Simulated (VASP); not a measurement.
# YNiC2 (Amm2) in VASP: a series of runs, part 2 of 2

VASP 6.6.1.

## 4. Single point, PBE, collinear spin, ferromagnetic start

File INCAR:

```
SYSTEM = YNiC2
PREC     = Accurate       ! precision mode
ENCUT    = 520            ! plane-wave cutoff, eV
EDIFF    = 1E-6           ! SCF threshold, eV
ISMEAR   = -1             ! smearing method
SIGMA    = 0.05           ! smearing width, eV
LREAL    = .FALSE.        ! projectors in reciprocal space
LASPH    = .TRUE.         ! aspherical terms in the spheres
NELM     = 100            ! most SCF steps
ALGO     = Normal         ! electronic algorithm
ISIF     = 2              ! what is computed and relaxed
LWAVE    = .FALSE.        ! write WAVECAR
LCHARG   = .TRUE.         ! write CHGCAR
ISPIN    = 2              ! spin polarisation
MAGMOM   = 0 2.5 0 0      ! initial moments
LORBIT   = 11             ! projections on sites
LMAXMIX  = 4              ! l up to which the mixer works
GGA      = PE             ! functional
LELF     = .TRUE.         ! ELF
LVHAR    = .TRUE.
```

File KPOINTS:

```
Automatic mesh
0
G
  7 8 8
  0 0 0
```

File POSCAR:

```
YNiC2
1.0
    3.6105177600      0.0000000000      0.0000000000
    0.0000000000      2.2427958100      2.9912346600
    0.0000000000     -2.2427958100      2.9912346600
Y Ni C
1 1 2
Direct
    0.0000000000      0.0031364700      0.0031364700
    0.5000000000      0.6134320900      0.6134320900
    0.5000000000      0.1505910600      0.4558403800
    0.5000000000      0.4558403800      0.1505910600
```

Run with:

```bash
cat potpaw_PBE.64/Y_sv/POTCAR potpaw_PBE.64/Ni/POTCAR potpaw_PBE.64/C/POTCAR > POTCAR
mpirun -np 1 vasp_std > vasp.out
```

Run time: 5.3 min. Hardware: 1 thread of AMD EPYC, shared host; peak memory 0.26 GiB.

The run converged. Its results:

| Quantity | Value |
| --- | --- |
| Free energy | -31.7322 eV |
| Pressure | 2.2 GPa |
| Largest force | 0.103 eV/Å |
| Band gap on the k mesh | none (metal or under the smearing width) |
| Net moment | 0.00 μB per cell |
| Valence electrons inside the program's atomic spheres | Y 9.69; Ni 9.68; C 2.47 |

Forces in eV/Å, atoms in the order of the input:
```
Y    0.000  0.000 -0.008
Ni   0.000  0.000  0.092
C    0.000 -0.094 -0.042
C    0.000  0.094 -0.042
```

Stress tensor (GPa, compression positive):
```
0.17 0.00 0.00
0.00 3.75 0.00
0.00 0.00 2.65
```

Levels at points of the mesh, in eV from the Fermi level:
Spin up:
| k point | band 10 | band 11 | band 12 | band 13 | band 14 | band 15 | band 16 | band 17 | band 18 | band 19 |
| --- | --- | --- | --- | --- | --- | --- | --- | --- | --- | --- |
| (0.00, 0.00, 0.00) | -3.52 | -2.69 | -2.36 | -2.04 | -1.23 | 0.43 | 0.43 | 1.86 | 3.59 | 3.67 |
| (0.00, 0.50, 0.00) | -3.90 | -2.93 | -2.63 | -2.07 | -1.57 | 0.16 | 1.28 | 2.49 | 3.50 | 3.99 |
| (0.00, 0.50, 0.50) | -3.62 | -3.44 | -3.19 | -2.28 | -1.20 | 1.35 | 1.69 | 2.81 | 3.71 | 4.18 |
Spin down:
| k point | band 12 | band 13 | band 14 | band 15 | band 16 | band 17 |
| --- | --- | --- | --- | --- | --- | --- |
| (0.00, 0.00, 0.00) | -2.36 | -2.04 | -1.23 | 0.43 | 0.43 | 1.86 |
| (0.00, 0.50, 0.00) | -2.63 | -2.07 | -1.57 | 0.16 | 1.28 | 2.49 |
| (0.00, 0.50, 0.50) | -3.19 | -2.28 | -1.20 | 1.35 | 1.69 | 2.81 |

Caveat: the starting moments collapsed, and a magnetic state may lie lower.

## 5. Single point, PBE, collinear spin, ferromagnetic start

File INCAR:

```
  PREC = Accurate
  ENCUT = 520
  EDIFF = 1E-7
  ISMEAR = 0
  SIGMA = 0.012
  LREAL = False
  LASPH = True
  NELM = 150
  ALGO = Fast
  ISIF = 2
  LWAVE = False
  LCHARG = True
  ISPIN = 2
  MAGMOM = 0 1 0 0
  LORBIT = 11
  LMAXMIX = 4
  GGA = PE
  LELF = True
  LVHAR = True
  NBANDS = 26
```

File KPOINTS:

```
regular mesh
0
Gamma
  7 8 8
```

POSCAR is that of step 4.

Run with:

```bash
cat potpaw_PBE.64/Y_sv/POTCAR potpaw_PBE.64/Ni/POTCAR potpaw_PBE.64/C/POTCAR > POTCAR
mpirun -np 1 vasp_std > vasp.out
```

Wall time 2.1 min (1 thread of Intel Xeon 6975P-C (Granite Rapids), shared host); peak memory 0.32 GiB.

The run converged. Its results:

```
Free energy                                           : -31.7281 eV
Pressure                                              : 2.2 GPa
Largest force                                         : 0.101 eV/Å
Band gap on the k mesh                                : none (metal or under the smearing width)
Net moment                                            : 0.00 μB per cell
Valence electrons inside the program's atomic spheres : Y 9.69; Ni 9.68; C 2.47
```

Forces in eV/Å, atoms in the order of the input:
```
Y    0.000  0.000 -0.009
Ni   0.000  0.000  0.073
C    0.000 -0.095 -0.032
C    0.000  0.095 -0.032
```

Stress tensor (GPa, compression positive):
```
0.08 0.00 0.00
0.00 3.89 0.00
0.00 0.00 2.69
```

Levels at points of the mesh, in eV from the Fermi level:
Spin up:
```csv
k point,band 10,band 11,band 12,band 13,band 14,band 15,band 16,band 17,band 18,band 19
"(0.00, 0.00, 0.00)",-3.55,-2.72,-2.39,-2.07,-1.26,0.40,0.40,1.83,3.50,3.63
"(0.00, 0.50, 0.00)",-3.93,-2.96,-2.66,-2.10,-1.60,0.13,1.25,2.46,3.47,3.96
"(0.00, 0.50, 0.50)",-3.65,-3.47,-3.23,-2.31,-1.23,1.32,1.66,2.78,3.68,4.15
```
Spin down:
```tsv
k point	band 10	band 11	band 12	band 13	band 14	band 15	band 16	band 17	band 18	band 19
(0.00, 0.00, 0.00)	-3.55	-2.72	-2.39	-2.07	-1.26	0.40	0.40	1.83	3.50	3.63
(0.00, 0.50, 0.00)	-3.93	-2.96	-2.66	-2.10	-1.60	0.13	1.25	2.46	3.47	3.96
(0.00, 0.50, 0.50)	-3.65	-3.47	-3.23	-2.31	-1.23	1.32	1.66	2.78	3.68	4.15
```

## 6. Single point, PBE, collinear spin, ferromagnetic start

File INCAR:

```
ALGO = Normal ; EDIFF = 1E-6
ENCUT = 520 ; GGA = PE
ISIF = 2 ; ISMEAR = 0
ISPIN = 2 ; LASPH = T
LCHARG = F ; LMAXMIX = 4
LORBIT = 11 ; LREAL = F
LWAVE = F ; MAGMOM = 0 1 0 0
NELM = 120 ; PREC = Accurate
SIGMA = 0.016
```

File KPOINTS:

```
k-points
0
Gamma
  7 8 8
```

POSCAR is that of step 5.

Potentials or basis: VASP PAW PBE potentials, release 64 (Y_sv, Ni, C).

Run with:

```bash
cat potpaw_PBE.64/Y_sv/POTCAR potpaw_PBE.64/Ni/POTCAR potpaw_PBE.64/C/POTCAR > POTCAR
mpirun -np 1 vasp_std > vasp.out
```

OUTCAR:

```text
EDIFF = 1E-6
   ENCUT = 520
   GGA = PE
   ISIF = 2
   ISMEAR = 0
   ISPIN = 2
   LASPH = T
   LORBIT = 11
   LREAL = F
   NELM = 120
   PREC = Accurate

 ion  position               nearest neighbor table
   1  0.000  0.003  0.003-   3 2.64   4 2.64   3 2.64   4 2.64   3 2.67   4 2.67   3 2.67   4 2.67
                             2 2.95   2 2.95   2 2.95   2 2.95   2 2.95   2 2.95
   2  0.500  0.613  0.613-   3 1.93   4 1.93   3 1.98   4 1.98   1 2.95   1 2.95   1 2.95   1 2.95
                             1 2.95   1 2.95
   3  0.500  0.151  0.456-   4 1.37   2 1.93   2 1.98   1 2.64   1 2.64   1 2.67   1 2.67
   4  0.500  0.456  0.151-   3 1.37   2 1.93   2 1.98   1 2.64   1 2.64   1 2.67   1 2.67

  LATTYP: Found a base centered orthorhombic cell.
 ALAT       =     4.4855916200
 B/A-ratio  =     1.3337079759
 C/A-ratio  =     0.8049145053

  Lattice vectors:

 A1 = (   0.0000000000,   2.2427958100,  -2.9912346600)
[... 1265 lines left out ...]
     18      10.5826      0.00000
     19      11.7006      0.00000

 [... further k-points ...]
[... 5 lines left out ...]
  --------------------------------------------------------------------------------------
  -------------------------------------------------------------------------------------
  Total        0.0365442      1.1827029      0.8207333      0.0000000      0.0000000      0.0000000
  in kB        1.2086172     39.1152878     27.1439435      0.0000000      0.0000000      0.0000000
  external PRESSURE =      22.4892828 kB  Pullay stress =       0.0000000 kB

 VOLUME and BASIS-vectors are now :
 -----------------------------------------------------------------------------
  energy-cutoff  :      520.00
  volume of cell :       48.44
      direct lattice vectors                 reciprocal lattice vectors
     3.610517760  0.000000000  0.000000000     0.276968586  0.000000000  0.000000000
     0.000000000  2.242795810  2.991234660     0.000000000  0.222936033  0.167155057
     0.000000000 -2.242795810  2.991234660     0.000000000 -0.222936033  0.167155057

 POSITION                                       TOTAL-FORCE (eV/Angst)
 -----------------------------------------------------------------------------------
      0.00000      0.00000      0.01876         0.000000     -0.000000     -0.008133
      1.80526      0.00000      3.66984         0.000000     -0.000000      0.074610
      1.80526     -0.68461      1.81398         0.000000     -0.095169     -0.033239
      1.80526      0.68461      1.81398         0.000000      0.095169     -0.033239
 -----------------------------------------------------------------------------------
    total drift:                                0.000000      0.000000     -0.000070

  FREE ENERGIE OF THE ION-ELECTRON SYSTEM (eV)
  ---------------------------------------------------
  free  energy   TOTEN  =       -31.7281588256 eV

  energy  without entropy=      -31.7278582744  energy(sigma->0) =      -31.72800855

 total charge

# of ion       s       p       d       f       tot
--------------------------------------------------
    1        2.170   6.414   1.038   0.069   9.691
    2        0.527   0.727   8.430   0.000   9.684
    3        0.872   1.599   0.000   0.000   2.470
    4        0.872   1.599   0.000   0.000   2.470
--------------------------------------------------
tot          4.440  10.338   9.468   0.069  24.315

 magnetization (x)

# of ion       s       p       d       f       tot
--------------------------------------------------
    1       -0.000  -0.000  -0.000   0.000  -0.000
    2        0.000  -0.000  -0.000   0.000  -0.000
    3        0.000   0.000   0.000   0.000   0.000
    4        0.000   0.000   0.000   0.000   0.000
--------------------------------------------------
tot          0.000  -0.000  -0.000   0.000  -0.000
```

stdout:

```text
POSCAR found type information on POSCAR Y NiC
 POSCAR found :  3 types and       4 ions
 scaLAPACK will be used
 LDA part: xc-table for (Slater+PW92), standard interpolation
 POSCAR, INCAR and KPOINTS ok, starting setup
 FFT: planning ... GRIDC
 FFT: planning ... GRID_SOFT
 FFT: planning ... GRID
 WAVECAR not read
 entering main loop
```

It took 1.8 min on 1 thread of Intel Xeon Platinum 8488C (Sapphire Rapids), shared host; peak memory 0.29 GiB.

What came out:

* Free energy: -31.7282 eV
* Pressure: 2.2 GPa
* Largest force: 0.101 eV/Å
* Band gap on the k mesh: none (metal or under the smearing width)
* Net moment: 0.00 μB per cell
* Valence electrons inside the program's atomic spheres: Y 9.69; Ni 9.68; C 2.47

Forces in eV/Å, atoms in the order of the input:
```
Y    0.000  0.000 -0.008
Ni   0.000  0.000  0.075
C    0.000 -0.095 -0.033
C    0.000  0.095 -0.033
```

## 7. Summary

```tsv
smearing	further INCAR settings	gap on the mesh (eV)	pressure (GPa)	moment (μB)	largest force (eV/Å)
gaussian 0.022 eV	ALGO = Normal; EDIFF = 1e-06	none	2.3	0.00	0.10
gaussian 0.015 eV	ALGO = Normal; EDIFF = 1e-06	none	2.2	0.00	0.10
gaussian 0.012 eV	ALGO = Fast; EDIFF = 1e-07; NBANDS = 26	none	2.2	0.00	0.10
gaussian 0.016 eV	ALGO = Normal; EDIFF = 1e-06	none	2.2	0.00	0.10
```

Alike in all rows: task single point; level PBE; potentials or basis VASP PAW PBE potentials, release 64 (Y_sv, Ni, C); spin collinear, ferromagnetic start; cell as given; k mesh 7 × 8 × 8; cutoff (eV) 520.

Every run on the cell as given and a fine mesh finds a metal.

Total energies depend on the potentials used, so only differences within one code and one set of settings carry meaning.
